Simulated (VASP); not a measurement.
# AgPdO2 (Pmmm) in VASP: single point with r2SCAN

Aim: the single point of AgPdO2 with r2SCAN.

Program: VASP 6.6.1. These are calculated values, not measurements. Logs are shortened: lines on timing, memory, paths and dates and some standing lists are left out, and cuts for length are marked.

## Step 1: The cell of the first run

It takes space group Pmmm (No. 47, orthorhombic). The conventional cell has a = 3.005 Å, b = 3.347 Å, c = 5.423 Å, α = 90.00°, β = 90.00°, γ = 90.00°. Within 3.1 Å of Ag (site symmetry mmm) lie 4 O at 2.17 Å and 2 Ag at 3.00 Å. Within 2.7 Å of Pd (site symmetry mmm) lie 4 O at 2.01 Å. Within 2.8 Å of O (site symmetry mm2) lie 2 Pd at 2.01 Å and 2 Ag at 2.17 Å and 2 O at 2.67 to 2.75 Å.

## Step 2: Single point, r2SCAN

File POSCAR:

```
AgPdO2
1.0
    3.0045097400      0.0000000000      0.0000000000
    0.0000000000      3.3471709200      0.0000000000
    0.0000000000      0.0000000000      5.4231404900
Ag Pd O
1 1 2
Direct
    0.5000000000      0.5000000000      0.5000000000
    0.0000000000      0.0000000000      0.0000000000
    0.5000000000      0.0000000000      0.2460425300
    0.5000000000      0.0000000000      0.7539574700
```

File INCAR.step1:

```
ALGO = Normal
EDIFF = 1E-5
ENCUT = 770
GGA = PE
GGA_COMPAT = False
ISMEAR = 1
LASPH = True
LCHARG = False
LREAL = False
LWAVE = True
NBANDS = 32
NELM = 120
PREC = Accurate
SIGMA = 0.1
```

File INCAR.step2:

```
ALGO = Normal
EDIFF = 1E-6
ENCUT = 770
GGA_COMPAT = False
ISIF = 2
ISMEAR = 1
ISTART = 1
LASPH = True
LCHARG = False
LMIXTAU = True
LREAL = False
LWAVE = False
METAGGA = R2SCAN
NBANDS = 32
NELM = 120
PREC = Accurate
SIGMA = 0.1
```

File KPOINTS:

```
k-points
0
Gamma
  3 2 2
```

Potentials or basis: VASP PAW PBE potentials, release 64 (Ag_sv_GW, Pd_sv_GW, O).

Run with:

```sh
$ cat potpaw_PBE.64/Ag_sv_GW/POTCAR potpaw_PBE.64/Pd_sv_GW/POTCAR potpaw_PBE.64/O/POTCAR > POTCAR
$ cp INCAR.step1 INCAR
$ mpirun -np 1 vasp_std > vasp.out
$ cp INCAR.step2 INCAR
$ mpirun -np 1 vasp_std > vasp.out
```

OUTCAR:

```text
EDIFF = 1E-6
   ENCUT = 770
   ISIF = 2
   ISMEAR = 1
   ISTART = 1
   LASPH = True
   LREAL = False
   METAGGA = R2SCAN
   NELM = 120
   PREC = Accurate

 ion  position               nearest neighbor table
   1  0.500  0.500  0.500-   3 2.17   4 2.17   3 2.17   4 2.17
   2  0.000  0.000  0.000-   3 2.01   4 2.01   3 2.01   4 2.01
   3  0.500  0.000  0.246-   2 2.01   2 2.01   1 2.17   1 2.17
   4  0.500  0.000  0.754-   2 2.01   2 2.01   1 2.17   1 2.17

  LATTYP: Found a simple orthorhombic cell.
 ALAT       =     3.0045097400
 B/A-ratio  =     1.1140489496
 C/A-ratio  =     1.8050001362

  Lattice vectors:

 A1 = (   3.0045097400,   0.0000000000,   0.0000000000)
 A2 = (   0.0000000000,   3.3471709200,   0.0000000000)
 A3 = (   0.0000000000,   0.0000000000,   5.4231404900)

Analysis of symmetry for initial positions (statically):
=====================================================================
 Subroutine PRICEL returns:
 Original cell was already a primitive cell.

 Routine SETGRP: Setting up the symmetry group for a
 simple orthorhombic supercell.

 Subroutine GETGRP returns: Found  8 space group operations
 (whereof  8 operations were pure point group operations)
 out of a pool of  8 trial point group operations.

The static configuration has the point symmetry D_2h.

Analysis of symmetry for dynamics (positions and initial velocities):
=====================================================================
 Subroutine PRICEL returns:
 Original cell was already a primitive cell.

 Routine SETGRP: Setting up the symmetry group for a
 simple orthorhombic supercell.

 Subroutine GETGRP returns: Found  8 space group operations
 (whereof  8 operations were pure point group operations)
 out of a pool of  8 trial point group operations.

The dynamic configuration has the point symmetry D_2h.

 Subroutine INISYM returns: Found  8 space group operations
 (whereof  8 operations are pure point group operations),
 and found     1 'primitive' translations

----------------------------------------------------------------------------------------

                                     Primitive cell

  volume of cell :      54.5384

  direct lattice vectors                    reciprocal lattice vectors
     3.004509740  0.000000000  0.000000000     0.332833003  0.000000000  0.000000000
     0.000000000  3.347170920  0.000000000     0.000000000  0.298759766  0.000000000
     0.000000000  0.000000000  5.423140490     0.000000000  0.000000000  0.184395002

  length of vectors
     3.004509740  3.347170920  5.423140490     0.332833003  0.298759766  0.184395002

  position of ions in fractional coordinates (direct lattice)
     0.500000000  0.500000000  0.500000000
     0.000000000  0.000000000  0.000000000
     0.500000000  0.000000000  0.246042530
     0.500000000  0.000000000  0.753957470

  ion indices of the primitive-cell ions
   primitive index   ion index
                 1           1
                 2           2
                 3           3
                 4           4

----------------------------------------------------------------------------------------

 KPOINTS: k-points

Automatic generation of k-mesh.
 Grid dimensions read from file:
 generate k-points for:    3    2    2

 Generating k-lattice:

  Cartesian coordinates                     Fractional coordinates (reciprocal lattice)
     0.110944334  0.000000000  0.000000000     0.333333333  0.000000000  0.000000000
     0.000000000  0.149379883  0.000000000     0.000000000  0.500000000  0.000000000
     0.000000000  0.000000000  0.092197501     0.000000000  0.000000000  0.500000000

  Length of vectors
     0.110944334  0.149379883  0.092197501

  Shift w.r.t. Gamma in fractional coordinates (k-lattice)
     0.000000000  0.000000000  0.000000000

 Subroutine IBZKPT returns following result:
 ===========================================

 Found      8 irreducible k-points:

 Following reciprocal coordinates:
            Coordinates               Weight
  0.000000  0.000000  0.000000      1.000000
  0.333333  0.000000  0.000000      2.000000
  0.000000  0.500000  0.000000      1.000000
  0.333333  0.500000  0.000000      2.000000
  0.000000  0.000000  0.500000      1.000000
  0.333333  0.000000  0.500000      2.000000
  0.000000  0.500000  0.500000      1.000000
  0.333333  0.500000  0.500000      2.000000
   k-points           NKPTS =      8   k-points in BZ     NKDIM =      8   number of bands    NBANDS=     32
   number of dos      NEDOS =    301   number of ions     NIONS =      4
   total plane-waves  NPLWV =  42000
   dimension x,y,z NGX =    28 NGY =   30 NGZ =   50
   dimension x,y,z NGXF=    56 NGYF=   60 NGZF=  100
   ions per type =               1   1   2
   NGX,Y,Z   is equivalent  to a cutoff of  15.49, 14.90, 15.33 a.u.
   NGXF,Y,Z  is equivalent  to a cutoff of  30.99, 29.80, 30.65 a.u.
 SYSTEM =  unknown system
   PREC   = accura    normal or accurate (medium, high low for compatibility)
   ISTART =      1    job   : 0-new  1-cont  2-samecut
   ICHARG =      0    charge: 1-file 2-atom 10-const
   ISPIN  =      1    spin polarized calculation?
   LNONCOLLINEAR =      F non collinear calculations
   LSORBIT =      F    spin-orbit coupling
   LASPH  =      T    aspherical Exc in radial PAW
   ENCUT  =  770.0 eV  56.59 Ry    7.52 a.u.   6.80  7.57 12.27*2*pi/ulx,y,z
   NELM   =    120;   NELMIN=  2; NELMDL=  0     # of ELM steps
   EDIFF  = 0.1E-05   stopping-criterion for ELM
   LREAL  =      F    real-space projection
   EDIFFG = 0.1E-04   stopping-criterion for IOM
   NSW    =      0    number of steps for IOM
   IBRION =     -1    ionic relax: 0-MD 1-quasi-New 2-CG
   NFREE  =      0    steps in history (QN), initial steepest desc. (CG)
   ISIF   =      2    stress and relaxation
   ISYM   =      2    0-nonsym 1-usesym 2-fastsym
   POTIM  = 0.5000    time-step for ionic-motion
   TEBEG  =    0.0;   TEEND  =   0.0 temperature during run
   PSTRESS=    0.0 pullay stress
   NELECT =      49.0000    total number of electrons
   NUPDOWN=      -1.0000    fix difference up-down
   EMIN   =  10.00;   EMAX   =-10.00  energy-range for DOS
   EFERMI =   0.00;   METHOD = LEGACY
   ISMEAR =     1;   SIGMA  =   0.10  broadening in eV -4-tet -1-fermi 0-gaus
   EFERMI_NEDOS =   21; number of points for ismear=-14 and -15
   IALGO  =     38    algorithm
   IMIX   =      4    mixing-type and parameters
     AMIX     =   0.40;   BMIX     =  1.00
     AMIX_MAG =   1.60;   BMIX_MAG =  1.00
  volume/ion in A,a.u.               =      13.63        92.01
  Fermi-wavevector in a.u.,A,eV,Ry     =   1.579693  2.985187 33.952393  2.495430
  Thomas-Fermi vector in A             =   2.680034
   LORBIT       =      0    0 simple, 1 ext, 2 COOP (PROOUT), +10 PAW based schemes
   METAGGA = R2SCAN    functional components
   LHFCALC =     F    Hartree Fock is set to
   AEXX    =    0.0000 exact exchange contribution
   IVDW    =     0    specifies the selected vdW correction
   LEPSILON=     F    determine dielectric tensor
   LRPA    =     F    only Hartree local field effects (RPA)
 non-spin polarized calculation
 Methfessel and Paxton  Order N= 1 SIGMA  =   0.10
  energy-cutoff  :      770.00
  volume of cell :       54.54
 maximum number of plane-waves:      2668
 NGX is ok and might be reduce to    28
   NGX = 13   NGY = 15   NGZ = 25

 number of electron      49.0000003 magnetization

 Free energy of the ion-electron system (eV)
  ---------------------------------------------------
  ext. energy  EPLUGINS =         0.00000000
  ---------------------------------------------------
  free energy    TOTEN  =       -54.34795894 eV

  energy without entropy =      -54.35035641  energy(sigma->0) =      -54.34875810

 E-fermi :   4.5726     XC(G=0): -12.0562

 val. band max:        4.5156066189   @ k =   0.0000   0.0000   0.5000
 cond. band min:       5.0321707047   @ k =   0.0000   0.5000   0.5000
 fundamental gap:      0.5165640858
 Fermi energy:         4.5725731728

 k-point     1 :       0.0000    0.0000    0.0000
  band No.  band energies     occupation
      1     -89.3960      2.00000
      2     -82.3133      2.00000
      3     -52.0310      2.00000
      4     -52.0230      2.00000
      5     -51.9592      2.00000
      6     -47.4780      2.00000
[... 24 lines left out ...]
     31      18.5475      0.00000
     32      19.1913      0.00000

 k-point     2 :       0.3333    0.0000    0.0000
  band No.  band energies     occupation
      1     -89.3935      2.00000
      2     -82.3085      2.00000
      3     -52.0279      2.00000
      4     -52.0197      2.00000
      5     -51.9999      2.00000
      6     -47.5565      2.00000
[... 24 lines left out ...]
     31      17.2657      0.00000
     32      18.5768      0.00000

 k-point     3 :       0.0000    0.5000    0.0000
  band No.  band energies     occupation
      1     -89.3954      2.00000
      2     -82.3124      2.00000
      3     -52.0476      2.00000
      4     -52.0208      2.00000
      5     -51.9583      2.00000
      6     -47.4767      2.00000
[... 24 lines left out ...]
     31      17.1547      0.00000
     32      17.1877      0.00000

 k-point     4 :       0.3333    0.5000    0.0000
  band No.  band energies     occupation
      1     -89.3929      2.00000
      2     -82.3076      2.00000
      3     -52.0443      2.00000
      4     -52.0175      2.00000
      5     -51.9988      2.00000
      6     -47.5549      2.00000
[... 24 lines left out ...]
     31      16.1345      0.00000
     32      16.7506      0.00000

 k-point     5 :       0.0000    0.0000    0.5000
  band No.  band energies     occupation
      1     -89.3960      2.00000
      2     -82.3133      2.00000
      3     -52.0311      2.00000
      4     -52.0230      2.00000
      5     -51.9592      2.00000
      6     -47.4780      2.00000
[... 24 lines left out ...]
     31      18.3601      0.00000
     32      18.5935      0.00000

 k-point     6 :       0.3333    0.0000    0.5000
  band No.  band energies     occupation
      1     -89.3935      2.00000
      2     -82.3085      2.00000
      3     -52.0279      2.00000
      4     -52.0197      2.00000
      5     -51.9999      2.00000
      6     -47.5565      2.00000
[... 24 lines left out ...]
     31      17.2405      0.00000
     32      18.5484      0.00000

 k-point     7 :       0.0000    0.5000    0.5000
  band No.  band energies     occupation
      1     -89.3954      2.00000
      2     -82.3124      2.00000
      3     -52.0476      2.00000
      4     -52.0207      2.00000
      5     -51.9583      2.00000
      6     -47.4767      2.00000
[... 24 lines left out ...]
     31      16.0337      0.00000
     32      19.9331      0.00000

 k-point     8 :       0.3333    0.5000    0.5000
  band No.  band energies     occupation
      1     -89.3929      2.00000
      2     -82.3076      2.00000
      3     -52.0443      2.00000
      4     -52.0175      2.00000
      5     -51.9988      2.00000
      6     -47.5549      2.00000
[... 24 lines left out ...]
     31      16.3335      0.00000
     32      17.1292      0.00000

------------------------ aborting loop because EDIFF is reached ----------------------------------------

  FORCE on cell =-STRESS in cart. coord.  units (eV):
  Direction    XX          YY          ZZ          XY          YZ          ZX
  --------------------------------------------------------------------------------------
  -------------------------------------------------------------------------------------
  Total       -0.2588338      1.4425602     -0.5763522      0.0000000      0.0000000      0.0000000
  in kB       -7.6037751     42.3781683    -16.9315299      0.0000000      0.0000000      0.0000000
  external PRESSURE =       5.9476211 kB  Pullay stress =       0.0000000 kB

 VOLUME and BASIS-vectors are now :
 -----------------------------------------------------------------------------
  energy-cutoff  :      770.00
  volume of cell :       54.54
      direct lattice vectors                 reciprocal lattice vectors
     3.004509740  0.000000000  0.000000000     0.332833003  0.000000000  0.000000000
     0.000000000  3.347170920  0.000000000     0.000000000  0.298759766  0.000000000
     0.000000000  0.000000000  5.423140490     0.000000000  0.000000000  0.184395002

 POSITION                                       TOTAL-FORCE (eV/Angst)
 -----------------------------------------------------------------------------------
      1.50225      1.67359      2.71157         0.000000      0.000000     -0.000000
      0.00000      0.00000      0.00000         0.000000      0.000000     -0.000000
      1.50225      0.00000      1.33432         0.000000     -0.000000      0.207728
      1.50225      0.00000      4.08882         0.000000      0.000000     -0.207728
 -----------------------------------------------------------------------------------
    total drift:                                0.000000      0.000000      0.000000

  FREE ENERGIE OF THE ION-ELECTRON SYSTEM (eV)
  ---------------------------------------------------
  free  energy   TOTEN  =       -54.3479589409 eV

  energy  without entropy=      -54.3503564057  energy(sigma->0) =      -54.34875810
```

Run time: 78 s. Hardware: 1 thread of AMD EPYC 9R45 (Zen 5), shared host; peak memory 0.2 GiB.

What came out:

```
Free energy            : -54.3480 eV
Pressure               : 0.6 GPa
Largest force          : 0.208 eV/Å
Band gap on the k mesh : zero (an odd number of electrons rules out a gap without spin polarisation)
```

Forces on the atoms (eV/Å):
```
Ag   0.000  0.000  0.000
Pd   0.000  0.000  0.000
O    0.000  0.000  0.208
O    0.000  0.000 -0.208
```

Stress tensor (GPa, compression positive):
```
-0.76  0.00  0.00
 0.00  4.24  0.00
 0.00  0.00 -1.69
```

Caveat: the k points lie up to 0.94 Å⁻¹ apart, too coarse for converged energies and pressures of a metal; the PAW data sets were made with another functional, which shifts forces and pressure a little; an odd number of electrons without spin polarisation forces a metal; a magnetic or distorted state may lie lower.

The gap in the log of VASP goes by the Fermi energy; the results here count the filled bands.